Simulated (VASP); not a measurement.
B13C2: relaxation of cell and atoms with PBEsol

The system is B13C2.

```
B C
1.0
     2.82436    1.63064    4.02916
    -2.82436    1.63064    4.02916
     0.00000   -3.26129    4.02916
B C
13 2
Direct
  0.50000 0.50000 0.50000
  0.80339 0.31859 0.80339
  0.80339 0.80339 0.31859
  0.31859 0.80339 0.80339
  0.68141 0.19661 0.19661
  0.19661 0.68141 0.19661
  0.19661 0.19661 0.68141
  0.00787 0.32392 0.00787
  0.00787 0.00787 0.32392
  0.32392 0.00787 0.00787
  0.67608 0.99213 0.99213
  0.99213 0.67608 0.99213
  0.99213 0.99213 0.67608
  0.61881 0.61881 0.61881
  0.38119 0.38119 0.38119
```

The cell is a database's computed one.

| Property | Result |
| --- | --- |
| Program | VASP 6.6.1 |
| Task | relaxation of cell and atoms |
| Functional | PBEsol |
| Potentials or basis | VASP PAW PBE potentials, release 64 (B, C) |
| Cutoff | 520 eV |
| k mesh | 3 × 3 × 3 |
| Occupations | gaussian, width 0.02 eV |
| Spin | no spin polarisation |
| Target pressure | 68 GPa |
| Further INCAR settings | ALGO = Fast; EDIFF = 1e-07; IBRION = 2; EDIFFG = -0.002; NSW = 80; ISIF = 3 |
| Target pressure | 68 GPa |

```yaml
Relaxed_volume: 5.97 Å³/atom
Relaxed_cell: a = 4.778 Å, b = 4.778 Å, c = 4.778 Å, α = 67.61°, β = 67.61°, γ = 67.61°
Space_group_after_relaxing_to_0.05_Å: R-3m (No. 166)
Energy_change_on_relaxing_the_enthalpy_is_what_falls: +256.6 meV/atom
Ionic_steps: 24
Pressure_after_relaxing: 68.0 GPa
Band_gap_on_the_k_mesh: none (metal or under the smearing width)
```

The path:
```csv
step,energy change (eV),largest force (eV/Å),pressure (GPa),volume (Å³)
1,0.0000,0.2299,-1.20,111.34
2,26.6191,8.4126,283.29,67.26
3,3.0309,2.4953,60.45,92.38
4,3.5320,2.6954,66.58,91.11
5,3.6911,2.7566,68.47,90.73
6,4.6660,2.5350,71.35,88.87
7,3.8222,0.3968,68.90,89.99
8,3.7271,0.6327,67.23,90.04
9,3.7270,0.6382,67.22,90.04
10,3.7570,0.2125,67.37,89.85
11,3.7576,0.2113,67.38,89.85
12,3.8490,0.2335,67.78,89.63
13,3.8067,0.0548,67.60,89.72
14,3.8565,0.0688,68.13,89.60
15,3.8376,0.0222,67.93,89.65
16,3.8515,0.0125,68.08,89.61
17,3.8491,0.0097,68.05,89.62
18,3.8468,0.0039,68.00,89.62
19,3.8458,0.0077,67.98,89.63
20,3.8471,0.0040,67.98,89.62
21,3.8468,0.0035,67.98,89.62
22,3.8491,0.0024,68.01,89.62
23,3.8488,0.0023,68.01,89.62
24,3.8489,0.0009,68.00,89.62
```

Final structure:
```xyz
15
Lattice="2.6582 1.5347 3.6614 -2.6582 1.5347 3.6614 0.0000 -3.0694 3.6614" Properties=species:S:1:pos:R:3 pbc="T T T"
B     0.0000    0.0000    5.4921
B     1.2908   -0.7453    7.0358
B     0.0000    1.4905    7.0358
B    -1.2908   -0.7453    7.0358
B     1.2908    0.7453    3.9483
B    -1.2908    0.7453    3.9483
B     0.0000   -1.4905    3.9483
B    -0.8255    0.4766    1.2818
B     0.0000   -0.9532    1.2818
B     0.8255    0.4766    1.2818
B    -0.8255   -0.4766    9.7023
B     0.8255   -0.4766    9.7023
B     0.0000    0.9532    9.7023
C     0.0000    0.0000    6.8798
C     0.0000    0.0000    4.1044
```

Levels at points of the mesh, in eV from the Fermi level:
```csv
k point,band 21,band 22,band 23,band 24,band 25,band 26
"(0.00, 0.00, 0.00)",-1.03,-0.69,0.40,0.40,6.10,6.10
```

Run time: 41 s on 8 MPI ranks on Intel(R) Xeon(R) 6975P-C (Granite Rapids), with other jobs on the host, peak memory 0.14 GiB a rank.

Caveat: the k mesh is coarse (spacing up to 0.46 Å⁻¹), so the values aren't converged; the cell is relaxed towards a set pressure, so the enthalpy falls and the energy may rise; the volume moved by over 15 % at a fixed basis, so the end points are rough; the PAW data sets were made with another functional, which shifts forces and pressure a little.
